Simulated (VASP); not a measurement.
# Driving VASP from ASE on Bi4Te3 (Pilsenite), part 2 of 4

Do ASE scripts that read Bi4Te3 (Pilsenite) from different structure formats give one answer, and do several routes find one equilibrium volume? All runs use PBE. Left out of this account: 1 further run (self-consistent run: a reference on another mesh). The start is a cell from a database of measured crystal structures.

VASP 6.6.1; PBE; plane waves and PAW (Bi_d, Te).

So far. Step 2 (Total energy, forces and stress (PBE, through ASE)): The pressure is 0.89 GPa and the largest force 0.393 eV/Å, so the cell is not at a minimum at these settings.

## (3) Self-consistent run (PBE, through ASE)

The single point through ASE, with the structure read from a CIF in P1. The mesh changes to 6×6×6, so this is no clean test of the format.

Input file run.py:

```python
import numpy as np
from ase.calculators.vasp import Vasp
from ase.io import read
from ase.dft.bandgap import bandgap

atoms = read('Bi4Te3.cif')

calc = Vasp(
    xc='pbe',
    pp='PBE',
    prec='Accurate',
    encut=400,
    ediff=1e-06,
    nelm=100,
    ismear=-1,
    sigma=0.05,
    lreal=False,
    algo='Normal',
    nbands=48,
    lorbit=11,
    lwave=False,
    lcharg=False,
    kpar=8,
    isif=2,
    pp_version='64',
    setups={'Bi': '_d', 'Te': ''},
    kpts=(6, 6, 6),
    gamma=True,
    txt='vasp.out',
)
atoms.calc = calc

print("energy (eV):", round(atoms.get_potential_energy(), 6))
print("Fermi level (eV):", round(calc.get_fermi_level(), 4))
print("forces (eV/A):")
print(np.round(atoms.get_forces(), 4))
print("stress (GPa, Voigt, tension positive):", np.round(atoms.get_stress() * 160.21766, 3))
gap, p1, p2 = bandgap(calc, direct=False)
print("gap on the mesh (eV):", round(gap, 4))
```

Input file Bi4Te3.cif:

```cif
data_Bi4Te3
_cell_length_a 4.45100000
_cell_length_b 4.45100000
_cell_length_c 14.19717792
_cell_angle_alpha 90.00000000
_cell_angle_beta 99.01868205
_cell_angle_gamma 120.00000000
_space_group_name_H-M_alt 'P1'
_space_group_name_Hall 'P 1'
_space_group_IT_number 1
loop_
_space_group_symop_operation_xyz
'x,y,z'
loop_
_atom_site_label
_atom_site_type_symbol
_atom_site_symmetry_multiplicity
_atom_site_Wyckoff_symbol
_atom_site_fract_x
_atom_site_fract_y
_atom_site_fract_z
_atom_site_occupancy
Bi1 Bi 1 a 0.4343333334 0.7171666667 0.1515000001 1
Bi2 Bi 1 a 0.5656666666 0.2828333333 0.8484999999 1
Bi3 Bi 1 a 0.2920000000 0.1460000000 0.4380000000 1
Bi4 Bi 1 a 0.7080000000 0.8540000000 0.5620000000 1
Te1 Te 1 a 0.0000000000 0.0000000000 0.0000000000 1
Te2 Te 1 a 0.8520666666 0.4260333333 0.2780999999 1
Te3 Te 1 a 0.1479333334 0.5739666667 0.7219000001 1
```

PAW data sets: Bi_d and Te (PBE family, release 64).

Command:

```sh
> export ASE_VASP_COMMAND="mpirun -np 8 vasp_std"
> python run.py
```

Log:

```text
energy (eV): -26.030131
Fermi level (eV): 6.4693
forces (eV/A):
[[ 0.      0.     -0.2121]
 [-0.     -0.      0.2121]
 [-0.     -0.      0.3667]
 [ 0.      0.     -0.3667]
 [-0.      0.      0.    ]
 [ 0.      0.     -0.4065]
 [-0.     -0.      0.4065]]
stress (GPa, Voigt, tension positive): [-1.136 -1.136 -0.41   0.     0.    -0.   ]
gap on the mesh (eV): 0.1649
```

Elapsed: 25 s, on 8 MPI ranks of Intel Xeon 6975P-C (Granite Rapids), shared host; peak memory 3.4 GiB; 3 min of CPU time.

The INCAR that ASE wrote:

```
ENCUT = 400.000000
SIGMA = 0.050000
EDIFF = 1.00e-06
ALGO = Normal
GGA = PE
PREC = Accurate
ISIF = 2
ISMEAR = -1
KPAR = 8
LORBIT = 11
NBANDS = 48
NELM = 100
LCHARG = .FALSE.
LWAVE = .FALSE.
LREAL = .FALSE.
```

The KPOINTS that ASE wrote:

```
KPOINTS created by Atomic Simulation Environment
0
Gamma
6 6 6
0 0 0
```

VASP's own log, vasp.out:

```text
[banner, memory and clock lines left out]
running    8 mpi-ranks, on    1 nodes
 distrk:  each k-point on    1 cores,    8 groups
 distr:  one band on    1 cores,    1 groups

 POSCAR found type information on POSCAR BiTe
 POSCAR found :  2 types and       7 ions
 [... a notice as in an earlier step ...]

 LDA part: xc-table for (Slater+PW92), standard interpolation
 POSCAR, INCAR and KPOINTS ok, starting setup
 FFT: planning ... GRIDC
 FFT: planning ... GRID_SOFT
 FFT: planning ... GRID
 WAVECAR not read
 entering main loop
       N       E                     dE             d eps       ncg     rms          rms(c)
DAV:   1     0.764583265182E+03    0.76458E+03   -0.32384E+04  3072   0.141E+03
DAV:   2     0.650489287774E+02   -0.69953E+03   -0.68094E+03  3152   0.414E+02
DAV:   3    -0.216982929018E+02   -0.86747E+02   -0.83360E+02  3688   0.167E+02
DAV:   4    -0.261116625230E+02   -0.44134E+01   -0.43554E+01  3528   0.397E+01
DAV:   5    -0.263406382853E+02   -0.22898E+00   -0.22886E+00  4168   0.855E+00    0.813E+00
DAV:   6    -0.260241260419E+02    0.31651E+00   -0.78262E-01  3872   0.625E+00    0.607E+00
DAV:   7    -0.260391143444E+02   -0.14988E-01   -0.33676E-01  3376   0.288E+00    0.196E+00
DAV:   8    -0.260319527263E+02    0.71616E-02   -0.10651E-01  3432   0.140E+00    0.477E-01
DAV:   9    -0.260313429858E+02    0.60974E-03   -0.18082E-02  3520   0.607E-01    0.332E-01
DAV:  10    -0.260316962515E+02   -0.35327E-03   -0.42031E-03  3512   0.331E-01    0.957E-02
DAV:  11    -0.260317061081E+02   -0.98566E-05   -0.83083E-04  3568   0.139E-01    0.484E-02
DAV:  12    -0.260317240599E+02   -0.17952E-04   -0.10498E-04  3592   0.475E-02    0.249E-02
DAV:  13    -0.260317301932E+02   -0.61333E-05   -0.21809E-05  3176   0.195E-02    0.497E-03
DAV:  14    -0.260317303484E+02   -0.15519E-06   -0.16893E-06  2472   0.629E-03
   1 F= -.26031730E+02 E0= -.26030131E+02  d E =-.319862E-02
```

Parts of OUTCAR (step 3):

```text
  LATTYP: Found a trigonal (rhomboedric) cell.
 ALAT       =    14.1971779200
 COS(alpha) =     0.9508547959

The static configuration has the point symmetry D_3d.

 Found     32 irreducible k-points:

   k-points           NKPTS =     32   k-points in BZ     NKDIM =     32   number of bands    NBANDS=     48

   NELECT =      78.0000    total number of electrons

 E-fermi :   6.4693

 k-point     1 :       0.0000    0.0000    0.0000
  band No.  band energies     occupation
    ...
     35       5.1002      2.00000
     36       5.1002      2.00000
     37       5.8537      1.99999
     38       5.8537      1.99999
     39       6.0880      1.99903
     40       7.1017      0.00001
     41       7.1017      0.00001
     42       7.2804      0.00000
     43       7.3625      0.00000
     44       7.4290      0.00000
    ...

 k-point     2 :       0.1667    0.0000   -0.0000
  band No.  band energies     occupation
    ...
     35       4.9067      2.00000
     36       5.0641      2.00000
     37       5.6360      2.00000
     38       5.7003      2.00000
     39       5.9182      1.99997
     40       7.1530      0.00000
     41       7.1766      0.00000
     42       7.5060      0.00000
     43       8.0750      0.00000
     44       8.0827      0.00000
    ...

  Total        1.6988462      1.6988462      0.6129492      0.0000000     -0.0000000     -0.0000000
  in kB       11.3618865     11.3618865      4.0994052      0.0000000     -0.0000000     -0.0000000
  external PRESSURE =       8.9410594 kB  Pullay stress =       0.0000000 kB

  energy-cutoff  :      400.00
  volume of cell :      239.56
      direct lattice vectors                 reciprocal lattice vectors
     4.451000000  0.000000000  0.000000000     0.224668614  0.129712485  0.047746371
    -2.225500000  3.854679072  0.000000000     0.000000000  0.259424969  0.023873186
    -2.225500000 -1.284893024 13.962666671     0.000000000  0.000000000  0.071619557

 POSITION                                       TOTAL-FORCE (eV/Angst)
 -----------------------------------------------------------------------------------
     -0.00000      2.56979      2.11534         0.000000      0.000000     -0.212135
     -0.00000     -0.00000     11.84732        -0.000000     -0.000000      0.212135
     -0.00000     -0.00000      6.11565        -0.000000     -0.000000      0.366707
     -0.00000      2.56979      7.84702         0.000000      0.000000     -0.366707
      0.00000      0.00000      0.00000        -0.000000      0.000000      0.000000
      2.22550      1.28489      3.88302         0.000000      0.000000     -0.406502
     -2.22550      1.28489     10.07965        -0.000000     -0.000000      0.406502
 -----------------------------------------------------------------------------------
    total drift:                               -0.000000      0.000000      0.000000

  FREE ENERGIE OF THE ION-ELECTRON SYSTEM (eV)
  ---------------------------------------------------
  free  energy   TOTEN  =       -26.0317303484 eV

  energy  without entropy=      -26.0285317280  energy(sigma->0) =      -26.03013104

 total charge
# of ion       s       p       d       tot
------------------------------------------
    1        1.593   1.130   9.934  12.657
    2        1.593   1.130   9.934  12.657
    3        1.538   1.338   9.915  12.792
    4        1.538   1.338   9.915  12.792
    5        1.393   1.934   0.019   3.346
    6        1.410   1.900   0.031   3.340
    7        1.410   1.900   0.031   3.340
--------------------------------------------------
tot         10.475  10.670  39.780  60.925

[... 3 parts as in an earlier step ...]

[... 7 further parts left out ...]
```

Numbers from this step:

```
irreducible k-points           : 32
free energy (TOTEN)            : -26.03 eV
energy at zero smearing        : -26.03 eV
Fermi energy                   : 6.469 eV
pressure                       : 0.8941 GPa
valence top at k               : 0, 0.1667, 0.1667
least direct gap at k          : 0, 0.1667, 0.1667
gap on the k-mesh              : 0.1649 eV
least direct gap on the k-mesh : 0.3265 eV
```

Force by atom:

```tsv
atom	x (eV/Å)	y (eV/Å)	z (eV/Å)	size
Bi1	0.000	0.000	-0.212	0.212
Bi2	0.000	0.000	0.212	0.212
Bi3	0.000	0.000	0.367	0.367
Bi4	0.000	0.000	-0.367	0.367
Te5	0.000	0.000	0.000	0.000
Te6	0.000	0.000	-0.407	0.407
Te7	0.000	0.000	0.407	0.407
```

The energy lies -1.50 meV an atom from the first script, on another mesh.

(Part 2 of 4 ends here.)

[Lines on the potential files, build, host, timing and source positions are cut from VASP's logs without a mark.]

[Logs are printed without paths, hosts, clocks, repeated set-up lines and the standing remarks that a program may print on its own settings, such as how far it seeks lower states.]

[Hosts, paths, dates, database ids (printed as entryN), source tags and the programs' standing remarks are cut or masked in the printed files.]

[A measured line is paired with the nearest computed mode of its activity, which favours agreement.]

[In band tables of VASP the shares of atoms and orbitals are scaled to a sum of 1 inside the atoms' spheres.]
